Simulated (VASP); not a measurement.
# Li3ClO (Pm-3m) in VASP: single point with PBEsol

Aim: the single point of Li3ClO with PBEsol.

Program: VASP 6.6.1. These are calculated values, not measurements. Logs are shortened: lines on timing, memory, paths and dates and some standing lists are left out, and cuts for length are marked.

**1. The cell of the first run**

It takes space group Pm-3m (No. 221, cubic). The conventional cell has a = 3.908 Å, b = 3.908 Å, c = 3.908 Å, α = 90.00°, β = 90.00°, γ = 90.00°. Within 2.6 Å of Li (site symmetry 4/mmm) lie 2 O at 1.95 Å. Within 3.6 Å of Cl (site symmetry m-3m) lie 12 Li at 2.76 Å and 8 O at 3.38 Å. Within 2.6 Å of O (site symmetry m-3m) lie 6 Li at 1.95 Å.

**2. Single point, PBEsol**

Contents of INCAR:

```
PREC     = Accurate       # precision mode
ENCUT    = 520            # plane-wave cutoff, eV
EDIFF    = 1E-6           # SCF threshold, eV
ISMEAR   = 0              # smearing method
SIGMA    = 0.05           # smearing width, eV
LREAL    = False          # projectors in reciprocal space
LASPH    = True           # aspherical terms in the spheres
NELM     = 80             # most SCF steps
ALGO     = Normal         # electronic algorithm
ISIF     = 2              # what is computed and relaxed
LWAVE    = False          # write WAVECAR
LCHARG   = True           # write CHGCAR
GGA      = PS             # functional
LELF     = True           # ELF
LVHAR    = True         
NBANDS   = 19             # bands
```

Contents of KPOINTS:

```
Automatic mesh
0
Gamma
  6 6 6
```

Contents of POSCAR:

```
Li3ClO
1.0
    3.9083370000      0.0000000000      0.0000000000
    0.0000000000      3.9083370000      0.0000000000
    0.0000000000      0.0000000000      3.9083370000
Li Cl O
3 1 1
Direct
    0.0000000000      0.5000000000      0.5000000000
    0.5000000000      0.0000000000      0.5000000000
    0.5000000000      0.5000000000      0.0000000000
    0.0000000000      0.0000000000      0.0000000000
    0.5000000000      0.5000000000      0.5000000000
```

Potentials or basis: VASP PAW PBE potentials, release 64 (Li_sv, Cl, O).

Run with:

```
> cat potpaw_PBE.64/Li_sv/POTCAR potpaw_PBE.64/Cl/POTCAR potpaw_PBE.64/O/POTCAR > POTCAR
> mpirun -np 1 vasp_std > vasp.out
```

OUTCAR:

```text
PREC = Accurate
   ENCUT = 520
   EDIFF = 1E-6
   ISMEAR = 0
   LREAL = False
   LASPH = True
   NELM = 80
   ISIF = 2
   GGA = PS

 ion  position               nearest neighbor table
   1  0.000  0.500  0.500-   5 1.95   5 1.95
   2  0.500  0.000  0.500-   5 1.95   5 1.95
   3  0.500  0.500  0.000-   5 1.95   5 1.95
   4  0.000  0.000  0.000-
   5  0.500  0.500  0.500-   1 1.95   2 1.95   3 1.95   3 1.95   2 1.95   1 1.95

  LATTYP: Found a simple cubic cell.
 ALAT       =     3.9083370000

  Lattice vectors:

 A1 = (   3.9083370000,   0.0000000000,   0.0000000000)
 A2 = (   0.0000000000,   3.9083370000,   0.0000000000)
 A3 = (   0.0000000000,   0.0000000000,   3.9083370000)

Analysis of symmetry for initial positions (statically):
=====================================================================
 Subroutine PRICEL returns:
 Original cell was already a primitive cell.

 Routine SETGRP: Setting up the symmetry group for a
 simple cubic supercell.

 Subroutine GETGRP returns: Found 48 space group operations
 (whereof 48 operations were pure point group operations)
 out of a pool of 48 trial point group operations.

The static configuration has the point symmetry O_h .

Analysis of symmetry for dynamics (positions and initial velocities):
=====================================================================
 Subroutine PRICEL returns:
 Original cell was already a primitive cell.

 Routine SETGRP: Setting up the symmetry group for a
 simple cubic supercell.

 Subroutine GETGRP returns: Found 48 space group operations
 (whereof 48 operations were pure point group operations)
 out of a pool of 48 trial point group operations.

The dynamic configuration has the point symmetry O_h .

 Subroutine INISYM returns: Found 48 space group operations
 (whereof 48 operations are pure point group operations),
 and found     1 'primitive' translations

----------------------------------------------------------------------------------------

                                     Primitive cell

  volume of cell :      59.7002

  direct lattice vectors                    reciprocal lattice vectors
     3.908337000  0.000000000  0.000000000     0.255863299  0.000000000  0.000000000
     0.000000000  3.908337000  0.000000000     0.000000000  0.255863299  0.000000000
     0.000000000  0.000000000  3.908337000     0.000000000  0.000000000  0.255863299

  length of vectors
     3.908337000  3.908337000  3.908337000     0.255863299  0.255863299  0.255863299

  position of ions in fractional coordinates (direct lattice)
     0.000000000  0.500000000  0.500000000
     0.500000000  0.000000000  0.500000000
     0.500000000  0.500000000  0.000000000
     0.000000000  0.000000000  0.000000000
     0.500000000  0.500000000  0.500000000

  ion indices of the primitive-cell ions
   primitive index   ion index
                 1           1
                 2           2
                 3           3
                 4           4
                 5           5

----------------------------------------------------------------------------------------

 KPOINTS: Automatic mesh

Automatic generation of k-mesh.
 Grid dimensions read from file:
 generate k-points for:    6    6    6

 Generating k-lattice:

  Cartesian coordinates                     Fractional coordinates (reciprocal lattice)
     0.042643883  0.000000000  0.000000000     0.166666667  0.000000000  0.000000000
     0.000000000  0.042643883  0.000000000     0.000000000  0.166666667  0.000000000
     0.000000000  0.000000000  0.042643883     0.000000000  0.000000000  0.166666667

  Length of vectors
     0.042643883  0.042643883  0.042643883

  Shift w.r.t. Gamma in fractional coordinates (k-lattice)
     0.000000000  0.000000000  0.000000000

 Subroutine IBZKPT returns following result:
 ===========================================

 Found     20 irreducible k-points:

 Following reciprocal coordinates:
            Coordinates               Weight
  0.000000  0.000000  0.000000      1.000000
  0.166667  0.000000  0.000000      6.000000
  0.333333  0.000000  0.000000      6.000000
  0.500000  0.000000  0.000000      3.000000
  0.166667  0.166667  0.000000     12.000000
  0.333333  0.166667  0.000000     24.000000
[... 12 lines left out ...]
  0.500000  0.500000  0.333333      6.000000
  0.500000  0.500000  0.500000      1.000000
   k-points           NKPTS =     20   k-points in BZ     NKDIM =     20   number of bands    NBANDS=     19
   number of dos      NEDOS =    301   number of ions     NIONS =      5
   total plane-waves  NPLWV =  27000
   dimension x,y,z NGX =    30 NGY =   30 NGZ =   30
   dimension x,y,z NGXF=    60 NGYF=   60 NGZF=   60
   ions per type =               3   1   1
   NGX,Y,Z   is equivalent  to a cutoff of  12.76, 12.76, 12.76 a.u.
   NGXF,Y,Z  is equivalent  to a cutoff of  25.52, 25.52, 25.52 a.u.
 SYSTEM =  unknown system
   PREC   = accura    normal or accurate (medium, high low for compatibility)
   ISTART =      0    job   : 0-new  1-cont  2-samecut
   ICHARG =      2    charge: 1-file 2-atom 10-const
   ISPIN  =      1    spin polarized calculation?
   LNONCOLLINEAR =      F non collinear calculations
   LSORBIT =      F    spin-orbit coupling
   LASPH  =      T    aspherical Exc in radial PAW
   ENCUT  =  520.0 eV  38.22 Ry    6.18 a.u.   7.27  7.27  7.27*2*pi/ulx,y,z
   NELM   =     80;   NELMIN=  2; NELMDL= -5     # of ELM steps
   EDIFF  = 0.1E-05   stopping-criterion for ELM
   LREAL  =      F    real-space projection
   EDIFFG = 0.1E-04   stopping-criterion for IOM
   NSW    =      0    number of steps for IOM
   IBRION =     -1    ionic relax: 0-MD 1-quasi-New 2-CG
   NFREE  =      0    steps in history (QN), initial steepest desc. (CG)
   ISIF   =      2    stress and relaxation
   ISYM   =      2    0-nonsym 1-usesym 2-fastsym
   POTIM  = 0.5000    time-step for ionic-motion
   TEBEG  =    0.0;   TEEND  =   0.0 temperature during run
   PSTRESS=    0.0 pullay stress
   NELECT =      22.0000    total number of electrons
   NUPDOWN=      -1.0000    fix difference up-down
   EMIN   =  10.00;   EMAX   =-10.00  energy-range for DOS
   EFERMI =   0.00;   METHOD = LEGACY
   ISMEAR =     0;   SIGMA  =   0.05  broadening in eV -4-tet -1-fermi 0-gaus
   EFERMI_NEDOS =   21; number of points for ismear=-14 and -15
   IALGO  =     38    algorithm
   IMIX   =      4    mixing-type and parameters
     AMIX     =   0.40;   BMIX     =  1.00
     AMIX_MAG =   1.60;   BMIX_MAG =  1.00
  volume/ion in A,a.u.               =      11.94        80.58
  Fermi-wavevector in a.u.,A,eV,Ry     =   1.173700  2.217971 18.742996  1.377571
  Thomas-Fermi vector in A             =   2.310109
   LORBIT       =      0    0 simple, 1 ext, 2 COOP (PROOUT), +10 PAW based schemes
   GGA     = PS    functional components
   LHFCALC =     F    Hartree Fock is set to
   AEXX    =    0.0000 exact exchange contribution
   IVDW    =     0    specifies the selected vdW correction
   LEPSILON=     F    determine dielectric tensor
   LRPA    =     F    only Hartree local field effects (RPA)
 non-spin polarized calculation
 Gauss-broadening in eV      SIGMA  =   0.05
  energy-cutoff  :      520.00
  volume of cell :       59.70
 maximum number of plane-waves:      1640
 NGX is ok and might be reduce to    30
   NGX = 15   NGY = 15   NGZ = 15

 number of electron      21.9999974 magnetization

 Free energy of the ion-electron system (eV)
  ---------------------------------------------------
  ext. energy  EPLUGINS =         0.00000000
  ---------------------------------------------------
  free energy    TOTEN  =       -22.30069803 eV

  energy without entropy =      -22.30069803  energy(sigma->0) =      -22.30069803

 E-fermi :   1.9604     XC(G=0):  -9.2678

 val. band max:        1.6259664070   @ k =   0.5000   0.5000   0.0000
 cond. band min:       6.2380705477   @ k =   0.0000   0.0000   0.0000
 fundamental gap:      4.6121041408
 Fermi energy:         1.9603970120

 k-point     1 :       0.0000    0.0000    0.0000
  band No.  band energies     occupation
      1     -41.2150      2.00000
      2     -41.1455      2.00000
      3     -41.1455      2.00000
      4     -13.4048      2.00000
      5     -12.5338      2.00000
      6      -1.3520      2.00000
[... 11 lines left out ...]
     18      13.7135      0.00000
     19      13.7135      0.00000

 k-point     2 :       0.1667    0.0000    0.0000
  band No.  band energies     occupation
      1     -41.2107      2.00000
      2     -41.1496      2.00000
      3     -41.1456      2.00000
      4     -13.3550      2.00000
      5     -12.5906      2.00000
      6      -1.4814      2.00000
[... 11 lines left out ...]
     18      13.2134      0.00000
     19      13.2134      0.00000

 k-point     3 :       0.3333    0.0000    0.0000
  band No.  band energies     occupation
      1     -41.1999      2.00000
      2     -41.1598      2.00000
      3     -41.1454      2.00000
      4     -13.2260      2.00000
      5     -12.7320      2.00000
      6      -1.7602      2.00000
[... 11 lines left out ...]
     18      12.7256      0.00000
     19      13.2337      0.00000

 k-point     4 :       0.5000    0.0000    0.0000
  band No.  band energies     occupation
      1     -41.1916      2.00000
      2     -41.1678      2.00000
      3     -41.1453      2.00000
      4     -13.1216      2.00000
      5     -12.8422      2.00000
      6      -1.9044      2.00000
[... 319 lines left out ...]
     18      14.3493      0.00000
     19      16.0433      0.00000

 k-point    19 :       0.5000    0.5000    0.3333
  band No.  band energies     occupation
      1     -41.1672      2.00000
      2     -41.1671      2.00000
      3     -41.1671      2.00000
      4     -13.2330      2.00000
      5     -12.6147      2.00000
      6      -2.0610      2.00000
[... 11 lines left out ...]
     18      13.5502      0.00000
     19      16.5408      0.00000

 k-point    20 :       0.5000    0.5000    0.5000
  band No.  band energies     occupation
      1     -41.1671      2.00000
      2     -41.1671      2.00000
      3     -41.1671      2.00000
      4     -13.2501      2.00000
      5     -12.5793      2.00000
      6      -1.9625      2.00000
[... 11 lines left out ...]
     18      12.3757      0.00000
     19      16.9370      0.00000

------------------------ aborting loop because EDIFF is reached ----------------------------------------

  FORCE on cell =-STRESS in cart. coord.  units (eV):
  Direction    XX          YY          ZZ          XY          YZ          ZX
  --------------------------------------------------------------------------------------
  -------------------------------------------------------------------------------------
  Total       -0.9805893     -0.9805893     -0.9805893     -0.0000000      0.0000000     -0.0000000
  in kB      -26.3161112    -26.3161112    -26.3161112     -0.0000000      0.0000000     -0.0000000
  external PRESSURE =     -26.3161112 kB  Pullay stress =       0.0000000 kB

 VOLUME and BASIS-vectors are now :
 -----------------------------------------------------------------------------
  energy-cutoff  :      520.00
  volume of cell :       59.70
      direct lattice vectors                 reciprocal lattice vectors
     3.908337000  0.000000000  0.000000000     0.255863299  0.000000000  0.000000000
     0.000000000  3.908337000  0.000000000     0.000000000  0.255863299  0.000000000
     0.000000000  0.000000000  3.908337000     0.000000000  0.000000000  0.255863299

 POSITION                                       TOTAL-FORCE (eV/Angst)
 -----------------------------------------------------------------------------------
      0.00000      1.95417      1.95417         0.000000      0.000000      0.000000
      1.95417      0.00000      1.95417         0.000000      0.000000      0.000000
      1.95417      1.95417      0.00000         0.000000      0.000000      0.000000
      0.00000      0.00000      0.00000         0.000000      0.000000      0.000000
      1.95417      1.95417      1.95417         0.000000      0.000000      0.000000
 -----------------------------------------------------------------------------------
    total drift:                                0.000000      0.000000      0.000000

  FREE ENERGIE OF THE ION-ELECTRON SYSTEM (eV)
  ---------------------------------------------------
  free  energy   TOTEN  =       -22.3006980309 eV

  energy  without entropy=      -22.3006980309  energy(sigma->0) =      -22.30069803
```

Run time: 14 s. Hardware: 1 thread of Intel Xeon 6975P-C (Granite Rapids), shared host; peak memory 0.17 GiB.

What came out:

| Item | Value |
| --- | --- |
| Free energy | -22.3007 eV |
| Band gap on the k mesh | 4.61 eV (least direct gap 4.70 eV) |

Levels at points of the mesh, in eV from the valence-band top:
| k point | band 7 | band 8 | band 9 | band 10 | band 11 | band 12 | band 13 | band 14 | band 15 | band 16 |
| --- | --- | --- | --- | --- | --- | --- | --- | --- | --- | --- |
| (0.00, 0.00, 0.00) | -2.98 | -2.98 | -0.51 | -0.51 | -0.51 | 4.61 | 6.92 | 6.92 | 11.57 | 11.57 |
| (0.50, 0.00, 0.00) | -2.38 | -2.38 | -1.08 | -1.08 | -0.98 | 6.35 | 6.41 | 8.88 | 8.88 | 8.99 |
| (0.50, 0.50, 0.00) | -3.93 | -2.17 | -0.87 | 0.00 | 0.00 | 4.70 | 6.68 | 7.84 | 7.84 | 10.13 |
| (0.50, 0.50, 0.50) | -3.59 | -3.59 | -0.71 | -0.71 | -0.71 | 8.57 | 8.57 | 8.57 | 8.72 | 8.72 |

Caveat: the cutoff is under 1.25 times the usual one of these potentials, so pressure, stress and relaxed cells hold a basis-set (Pulay) error; the PAW data sets were made with another functional, which shifts forces and pressure a little.
